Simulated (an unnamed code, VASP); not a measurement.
# MoP: VASP beside the unnamed code, part 2 of 2

Aim: how closely do two programs agree when they are given the same cell, functional and k mesh? The cell is taken from a series of runs on this material, whose earlier steps may have relaxed, scaled, displaced or heated it; both programs get it as it stands.

VASP 6.6.1 and the unnamed code.

So far: Set-up; the unnamed code: relaxation of cell and atoms, PBE with D3(BJ); VASP: relaxation of cell and atoms, PBE with D3(BJ); Side by side.

### Step 5. VASP: zone-centre phonons, PBEsol

Level of this step: PBEsol; plane waves and PAW (Mo_sv, P) (VASP).

Second derivatives magnify differences that forces hide, and they need a tight electronic threshold.

Contents of INCAR:

```
SYSTEM = MoP
PREC = Accurate
ENCUT = 500
EDIFF = 1E-08
NELM = 120
ISMEAR = 1
SIGMA = 0.2
LREAL = .FALSE.
ALGO = Normal
GGA = PS
NBANDS = 15
LASPH = .TRUE.
LORBIT = 11
LWAVE = .FALSE.
LCHARG = .FALSE.
ISIF = 2
IBRION = 8
GGA_COMPAT = .FALSE.
KPAR = 2
```

Contents of POSCAR:

```
MoP
1.0
    3.2065008820      0.0000000000      0.0000000000
   -1.6032504410      2.7769112210      0.0000000000
    0.0000000000      0.0000000000      3.1737431056
Mo P
1 1
Direct
    0.0000000000      0.0000000000      0.0000000000
    0.3333333333      0.6666666667      0.5000000000
```

Contents of KPOINTS:

```
Automatic mesh
0
Gamma
15 15 16
0 0 0
```

The projector-augmented-wave data sets are Mo_sv and P (PBE family, release 64).

On the command line:

```sh
$ mpirun -np 2 vasp_std
```

Numbers of over 12 decimals in the logs are rounded to 6 here.

Log:

```text
[banner, memory and clock lines left out]
running    2 mpi-ranks, on    1 nodes
[...]
|                                                                             |
|               ----> ADVICE to this user running VASP <----                  |
|                                                                             |
|     You enforced a specific xc type in the INCAR file but a different       |
|     [... a line on the potential file left out ...]
|     I HOPE YOU KNOW WHAT YOU ARE DOING!                                     |
|                                                                             |

 LDA part: xc-table for (Slater+PW92), standard interpolation
 POSCAR, INCAR and KPOINTS ok, starting setup
[...]
entering main loop
       N       E                     dE             d eps       ncg     rms          rms(c)
DAV:   1     0.116205384918E+03    0.11621E+03   -0.97545E+03  7306   0.117E+03
DAV:   2    -0.176940662643E+02   -0.13390E+03   -0.13074E+03  9040   0.324E+02
[...]
RMM:   8    -0.424817386392E-01   -0.28013E-07    0.35653E-08 55755   0.214E-04    0.137E-04
RMM:   9    -0.424817627252E-01   -0.24086E-07   -0.23902E-08 51767   0.556E-05    0.578E-06
RMM:  10    -0.424817619295E-01    0.79574E-09    0.10011E-08 52701   0.151E-05    0.257E-06
 first order change of Fermi-energy   0.46623E-04
 force on displaced ion       2 direction 1 : -14.516  -0.000   0.000
 Linear response progress:
  Degree of freedom:   4/  4
       N       E                     dE             d eps       ncg     rms          rms(c)
RMM:   1    -0.574180942692E-01   -0.57418E-01   -0.35269E-02 26624   0.162E+00
RMM:   2    -0.480615516271E-01    0.93565E-02   -0.37538E-03 18107   0.377E-01    0.121E-01
RMM:   3    -0.482712270819E-01   -0.20968E-03   -0.50617E-04 17503   0.122E-01    0.548E-02
RMM:   4    -0.485892063177E-01   -0.31798E-03   -0.18384E-04 18719   0.750E-02    0.154E-02
[...]
RMM:  10    -0.486113953788E-01    0.27095E-07    0.32974E-08 18612   0.341E-05    0.907E-06
RMM:  11    -0.486114299839E-01   -0.34605E-07    0.12306E-08 18420   0.196E-05    0.800E-07
RMM:  12    -0.486114247014E-01    0.52826E-08    0.12205E-08 18229   0.403E-06    0.480E-07
 first order change of Fermi-energy  -0.58123E-03
 force on displaced ion       2 direction 3 :  -0.000   0.000 -14.633
 Linear response finished
```

Hardware: 2 MPI ranks of Intel Xeon Platinum 8559C (Emerald Rapids), shared host.

Parts of OUTCAR (step 5):

```text
  Total        0.0539989      0.0539989      0.0680289      0.0000000      0.0000000      0.0000000
  in kB        3.0614739      3.0614739      3.8569031      0.0000000      0.0000000      0.0000000
  external PRESSURE =       3.3266170 kB  Pullay stress =       0.0000000 kB

 POSITION                                       TOTAL-FORCE (eV/Angst)
 -----------------------------------------------------------------------------------
      0.00000      0.00000      0.00000        -0.000000      0.000000      0.000000
     -0.00000      1.85127      1.58687         0.000000      0.000000      0.000000
 -----------------------------------------------------------------------------------
    total drift:                               -0.000000      0.000000      0.000000

[... 1 part as in an earlier step ...]

[... 1 further part left out ...]
```

### Step 6. The unnamed code: zone-centre phonons, PBEsol

The same cell, functional, mesh and smearing now go to the unnamed code, which takes its cutoff from its data sets.

The cell is taken from a series of runs on this material, whose earlier steps may have relaxed, scaled, displaced or heated it; both programs get it as it stands.

Contents of input.yaml:

```yaml
crystal:
  lattice:
    - [3.206500882, 0.0, 0.0]
    - [-1.603250441, 2.776911221, 0.0]
    - [0.0, 0.0, 3.1737431056]
  atoms:
    - { symbol: Mo, position: [0.0, 0.0, 0.0] }
    - { symbol: P, position: [0.3333333333, 0.6666666667, 0.5] }
kpoints:
  mp_grid: { grid: [15, 15, 16] }
hamiltonian:
  xc: pbesol
  pseudopotentials: { kind: paw, paw: { folder: soft_1 }, xc_functional: pbe }
scf:
  occupations: { method: methfessel_paxton, width: 0.2 }
output:
  eigenvalues: true
phonons:
  method: dfpt
```

On the command line:

```sh
$ dft run input.yaml --threads 8 --pin off --max-ram 16384MiB --backend cpu --events-out ev --progress --plain --runs-dir out
```

Log:

```text
zone centre: on kpoints.mp_grid the ground state, and the responses unless they are solved on pairs of k-points, stand on 576 of the mesh's 3600 k-points, reduced under 4 symmetry operations, with k and −k counted as one. Each operation leaves every solved displacement unchanged or reverses it
[...]
Crystal: 2 atoms, lattice volume = 28.260 Å³
[...]
k mesh reduced under 4 symmetry operations, with k and −k counted as one. Each operation leaves every solved displacement unchanged or reverses it
  ASR residual: 1.310e-5 → 0.000e0 eV/Å²; symmetrization residual: 3.120e-6 eV/Å²
  ASR residual per site (eV/Å²): 1.31e-5 9.79e-7
  Γ frequencies (cm⁻¹): 0.00 0.00 0.00 410.18 410.18 411.42
  non-analytic LO–TO correction: not included (Born effective charges unavailable; polar crystals: no LO–TO splitting at Γ)
[key lines of the parts left out:]
SCF converged after 9 iterations
Free energy (F): -5639.068073 eV
Fermi energy:    17.438596 eV
```

Wall time 13 s (8 threads of Arm Neoverse V2, shared host); peak memory 0.9 GiB.

### Step 7. Differences

What differs besides the data sets and the points named for the pairs above, as far as they apply: the unnamed code makes its cores anew for this functional, VASP keeps those of its PBE data sets. Total energies have different zeros and are not compared.

Both answers:

```tsv
quantity	unnamed code	VASP	difference
optical mode 1 to 2 (cm⁻¹)	410.2	410.6	-0.10 %
optical mode 3 (cm⁻¹)	411.4	412.2	-0.20 %
```

Modes are paired by rising frequency, not by their patterns, so a pair may set unlike modes beside each other; they are those without the splitting of longitudinal modes.

### Step 8. Results

* difference in volume (relaxation of cell and atoms, PBE with D3(BJ)): -0.046 %
* r.m.s. difference of the optical zone-centre modes, each program's sorted by frequency (zone-centre phonons, PBEsol): 0.58 cm⁻¹

**Reading.** The difference in volume is -0.046 % (relaxation of cell and atoms, PBE with D3(BJ)), within the 1.2 % picked in this series as the mark of a large difference, as far as the stopping tolerances let one tell. 2 further pairs of this series are not shown here. How closely two codes agree says nothing of how well the functional describes the real material.

[Lines on the potential files, build, host, timing and source positions are cut from VASP's logs without a mark.]

[Logs are printed without paths, hosts, clocks, repeated set-up lines and the standing remarks that a program may print on its own settings, such as how far it seeks lower states.]

[Hosts, paths, dates, database ids (printed as entryN), source tags and the programs' standing remarks are cut or masked in the printed files.]

[VASP runs that did not converge can be left out without a line of their own.]
